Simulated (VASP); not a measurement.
# Ba3Sr (Fm-3m) in VASP: single point with PBEsol

Aim: the single point of Ba3Sr with PBEsol.

Program: VASP 6.6.1. These are calculated values, not measurements. Logs are shortened: lines on timing, memory, paths and dates and some standing lists are left out, and cuts for length are marked.

### 1 The cell of the first run

Symmetry: Fm-3m, No. 225, cubic system. Conventional cell: a = 9.699 Å, b = 9.699 Å, c = 9.699 Å, α = 90.00°, β = 90.00°, γ = 90.00°. Within 5.5 Å of Ba (site symmetry -43m) lie 10 Ba at 4.20 to 4.85 Å and 4 Sr at 4.20 Å. Ba (site symmetry m-3m) has 8 Ba at 4.20 Å and 6 Sr at 4.85 Å within 5.5 Å. Within 5.5 Å of Sr (site symmetry m-3m) lie 14 Ba at 4.20 to 4.85 Å.

### 2 Single point, PBEsol

File INCAR:

```
SYSTEM = Ba3Sr
  PREC = Accurate
  ENCUT = 500
  EDIFF = 1E-6
  ISMEAR = -1
  SIGMA = 0.1
  LREAL = .FALSE.
  LASPH = .TRUE.
  NELM = 120
  ALGO = Normal
  ISIF = 2
  LWAVE = .FALSE.
  LCHARG = .FALSE.
  GGA = PS
  NBANDS = 28
  GGA_COMPAT = .FALSE.
```

File KPOINTS:

```
regular mesh
0
G
  4 4 4
  0 0 0
```

File POSCAR:

```
Ba3Sr
1.0
    6.8584445527      0.0000000000      0.0000000000
    3.4292222763      5.9395872131      0.0000000000
    3.4292222763      1.9798624044      5.5998965277
Ba Sr
3 1
Direct
    0.2500000000      0.2500000000      0.2500000000
    0.7500000000      0.7500000000      0.7500000000
    0.5000000000      0.5000000000      0.5000000000
    0.0000000000      0.0000000000      0.0000000000
```

Potentials or basis: VASP PAW PBE potentials, release 64 (Ba_sv, Sr_sv).

Started as:

```bash
$ cat potpaw_PBE.64/Ba_sv/POTCAR potpaw_PBE.64/Sr_sv/POTCAR > POTCAR
$ mpirun -np 1 vasp_std > vasp.out
```

OUTCAR:

```text
SYSTEM = Ba3Sr
   PREC = Accurate
   ENCUT = 500
   EDIFF = 1E-6
   ISMEAR = -1
   LREAL = .FALSE.
   LASPH = .TRUE.
   NELM = 120
   ISIF = 2
   GGA = PS

 ion  position               nearest neighbor table
   1  0.250  0.250  0.250-   4 4.20   3 4.20   4 4.20   3 4.20   4 4.20   3 4.20   4 4.20   3 4.20

   2  0.750  0.750  0.750-   3 4.20   4 4.20   4 4.20   3 4.20   3 4.20   4 4.20   3 4.20   4 4.20

   3  0.500  0.500  0.500-   1 4.20   2 4.20   2 4.20   1 4.20   1 4.20   2 4.20   1 4.20   2 4.20
                             4 4.85   4 4.85   4 4.85   4 4.85   4 4.85   4 4.85
   4  0.000  0.000  0.000-   2 4.20   1 4.20   2 4.20   1 4.20   2 4.20   1 4.20   2 4.20   1 4.20
                             3 4.85   3 4.85   3 4.85   3 4.85   3 4.85   3 4.85

  LATTYP: Found a face centered cubic cell.
 ALAT       =     9.6993053032

  Lattice vectors:

 A1 = (   6.8584445527,   0.0000000000,   0.0000000000)
 A2 = (   3.4292222763,   5.9395872131,   0.0000000000)
 A3 = (   3.4292222763,   1.9798624044,   5.5998965277)

Analysis of symmetry for initial positions (statically):
=====================================================================
 Subroutine PRICEL returns:
 Original cell was already a primitive cell.

 Routine SETGRP: Setting up the symmetry group for a
 face centered cubic supercell.

 Subroutine GETGRP returns: Found 48 space group operations
 (whereof 48 operations were pure point group operations)
 out of a pool of 48 trial point group operations.

The static configuration has the point symmetry O_h .

Analysis of symmetry for dynamics (positions and initial velocities):
=====================================================================
 Subroutine PRICEL returns:
 Original cell was already a primitive cell.

 Routine SETGRP: Setting up the symmetry group for a
 face centered cubic supercell.

 Subroutine GETGRP returns: Found 48 space group operations
 (whereof 48 operations were pure point group operations)
 out of a pool of 48 trial point group operations.

The dynamic configuration has the point symmetry O_h .

 Subroutine INISYM returns: Found 48 space group operations
 (whereof 48 operations are pure point group operations),
[... 76 lines left out ...]
   ICHARG =      2    charge: 1-file 2-atom 10-const
   ISPIN  =      1    spin polarized calculation?
   LNONCOLLINEAR =      F non collinear calculations
   LSORBIT =      F    spin-orbit coupling
   LASPH  =      T    aspherical Exc in radial PAW
   ENCUT  =  500.0 eV  36.75 Ry    6.06 a.u.  12.50 12.50 12.50*2*pi/ulx,y,z
   NELM   =    120;   NELMIN=  2; NELMDL= -5     # of ELM steps
   EDIFF  = 0.1E-05   stopping-criterion for ELM
   LREAL  =      F    real-space projection
   EDIFFG = 0.1E-04   stopping-criterion for IOM
   NSW    =      0    number of steps for IOM
   IBRION =     -1    ionic relax: 0-MD 1-quasi-New 2-CG
   NFREE  =      0    steps in history (QN), initial steepest desc. (CG)
   ISIF   =      2    stress and relaxation
   ISYM   =      2    0-nonsym 1-usesym 2-fastsym
   POTIM  = 0.5000    time-step for ionic-motion
   TEBEG  =    0.0;   TEEND  =   0.0 temperature during run
   PSTRESS=    0.0 pullay stress
   NELECT =      40.0000    total number of electrons
   NUPDOWN=      -1.0000    fix difference up-down
   EMIN   =  10.00;   EMAX   =-10.00  energy-range for DOS
   EFERMI =   0.00;   METHOD = LEGACY
   ISMEAR =    -1;   SIGMA  =   0.10  broadening in eV -4-tet -1-fermi 0-gaus
   EFERMI_NEDOS =   21; number of points for ismear=-14 and -15
   IALGO  =     38    algorithm
   IMIX   =      4    mixing-type and parameters
     AMIX     =   0.40;   BMIX     =  1.00
     AMIX_MAG =   1.60;   BMIX_MAG =  1.00
  volume/ion in A,a.u.               =      57.03       384.86
  Fermi-wavevector in a.u.,A,eV,Ry     =   0.916307  1.731569 11.423696  0.839618
  Thomas-Fermi vector in A             =   2.041147
   LORBIT       =      0    0 simple, 1 ext, 2 COOP (PROOUT), +10 PAW based schemes
   GGA     = PS    functional components
   LHFCALC =     F    Hartree Fock is set to
   AEXX    =    0.0000 exact exchange contribution
   IVDW    =     0    specifies the selected vdW correction
   LEPSILON=     F    determine dielectric tensor
   LRPA    =     F    only Hartree local field effects (RPA)
 non-spin polarized calculation
  energy-cutoff  :      500.00
  volume of cell :      228.12
 maximum number of plane-waves:      5822
 NGX is ok and might be reduce to    50
   NGX = 25   NGY = 25   NGZ = 25

 number of electron      40.0000003 magnetization

 Free energy of the ion-electron system (eV)
  ---------------------------------------------------
  ext. energy  EPLUGINS =         0.00000000
  ---------------------------------------------------
  free energy    TOTEN  =        -8.36524307 eV

  energy without entropy =       -8.19687633  energy(sigma->0) =       -8.28105970

 E-fermi :   1.7392     XC(G=0):  -7.7094

 val. band max:        1.5728701835   @ k =   0.2500   0.2500   0.0000
 cond. band min:       1.7775312271   @ k =  -0.2500   0.2500   0.0000
 fundamental gap:      0.2046610436
 Fermi energy:         1.7392061529

 k-point     1 :       0.0000    0.0000    0.0000
  band No.  band energies     occupation
      1     -34.6524      2.00000
      2     -26.9861      2.00000
      3     -26.9186      2.00000
      4     -26.9011      2.00000
      5     -16.6590      2.00000
      6     -16.6590      2.00000
[... 237 lines left out ...]
     27       2.9492      0.00001
     28       3.1624      0.00000

------------------------ aborting loop because EDIFF is reached ----------------------------------------

  FORCE on cell =-STRESS in cart. coord.  units (eV):
  Direction    XX          YY          ZZ          XY          YZ          ZX
  --------------------------------------------------------------------------------------
  -------------------------------------------------------------------------------------
  Total        0.0689717      0.0689717      0.0689717     -0.0000000      0.0000000     -0.0000000
  in kB        0.4844171      0.4844171      0.4844171     -0.0000000      0.0000000     -0.0000000
  external PRESSURE =       0.4844171 kB  Pullay stress =       0.0000000 kB

 VOLUME and BASIS-vectors are now :
 -----------------------------------------------------------------------------
  energy-cutoff  :      500.00
  volume of cell :      228.12
      direct lattice vectors                 reciprocal lattice vectors
     6.858444553  0.000000000  0.000000000     0.145805655 -0.084180934 -0.059524909
     3.429222276  5.939587213  0.000000000     0.000000000  0.168361868 -0.059524909
     3.429222276  1.979862404  5.599896528     0.000000000  0.000000000  0.178574728

 POSITION                                       TOTAL-FORCE (eV/Angst)
 -----------------------------------------------------------------------------------
      3.42922      1.97986      1.39997         0.000000     -0.000000     -0.000000
     10.28767      5.93959      4.19992        -0.000000      0.000000      0.000000
      6.85844      3.95972      2.79995        -0.000000      0.000000     -0.000000
      0.00000      0.00000      0.00000        -0.000000      0.000000     -0.000000
 -----------------------------------------------------------------------------------
    total drift:                                0.000000     -0.000000     -0.000000

  FREE ENERGIE OF THE ION-ELECTRON SYSTEM (eV)
  ---------------------------------------------------
  free  energy   TOTEN  =        -8.3652430714 eV

  energy  without entropy=       -8.1968763332  energy(sigma->0) =       -8.28105970
```

OSZICAR:

```text
N       E                     dE             d eps       ncg     rms          rms(c)
DAV:   1     0.292193018703E+03    0.29219E+03   -0.16428E+04   448   0.116E+03
DAV:   2     0.110257669367E+02   -0.28117E+03   -0.27656E+03   660   0.238E+02
DAV:   3    -0.757459132474E+01   -0.18600E+02   -0.18185E+02   608   0.600E+01
DAV:   4    -0.839836979141E+01   -0.82378E+00   -0.81610E+00   704   0.913E+00
DAV:   5    -0.841407879546E+01   -0.15709E-01   -0.15695E-01   568   0.111E+00    0.109E+01
DAV:   6    -0.837774786361E+01    0.36331E-01   -0.67957E-02   620   0.108E+00    0.671E+00
DAV:   7    -0.836527814555E+01    0.12470E-01   -0.11927E-01   608   0.153E+00    0.328E-01
DAV:   8    -0.836526427462E+01    0.13871E-04   -0.12308E-02   572   0.367E-01    0.981E-02
DAV:   9    -0.836523824085E+01    0.26034E-04   -0.23975E-04   544   0.717E-02    0.398E-02
DAV:  10    -0.836524588344E+01   -0.76426E-05   -0.91421E-05   644   0.464E-02    0.171E-02
DAV:  11    -0.836524349673E+01    0.23867E-05   -0.90955E-06   536   0.139E-02    0.436E-03
DAV:  12    -0.836524307139E+01    0.42535E-06   -0.64671E-07   336   0.492E-03
   1 F= -.83652431E+01 E0= -.82810597E+01  d E =-.168367E+00
```

Wall time 48 s (1 thread of Intel Xeon 8481C, shared host); peak memory 0.35 GiB.

What came out:

```yaml
Free_energy: -8.3652 eV
Pressure: 0.0 GPa
Band_gap_on_the_k_mesh: zero (bands 20 and 21 overlap by 0.45 eV)
```

Caveat: the PAW data sets were made with another functional, which shifts forces and pressure a little; spin-orbit coupling is left out, which moves the levels of the heavy elements.

The gap in the log of VASP goes by the Fermi energy; the results here count the filled bands.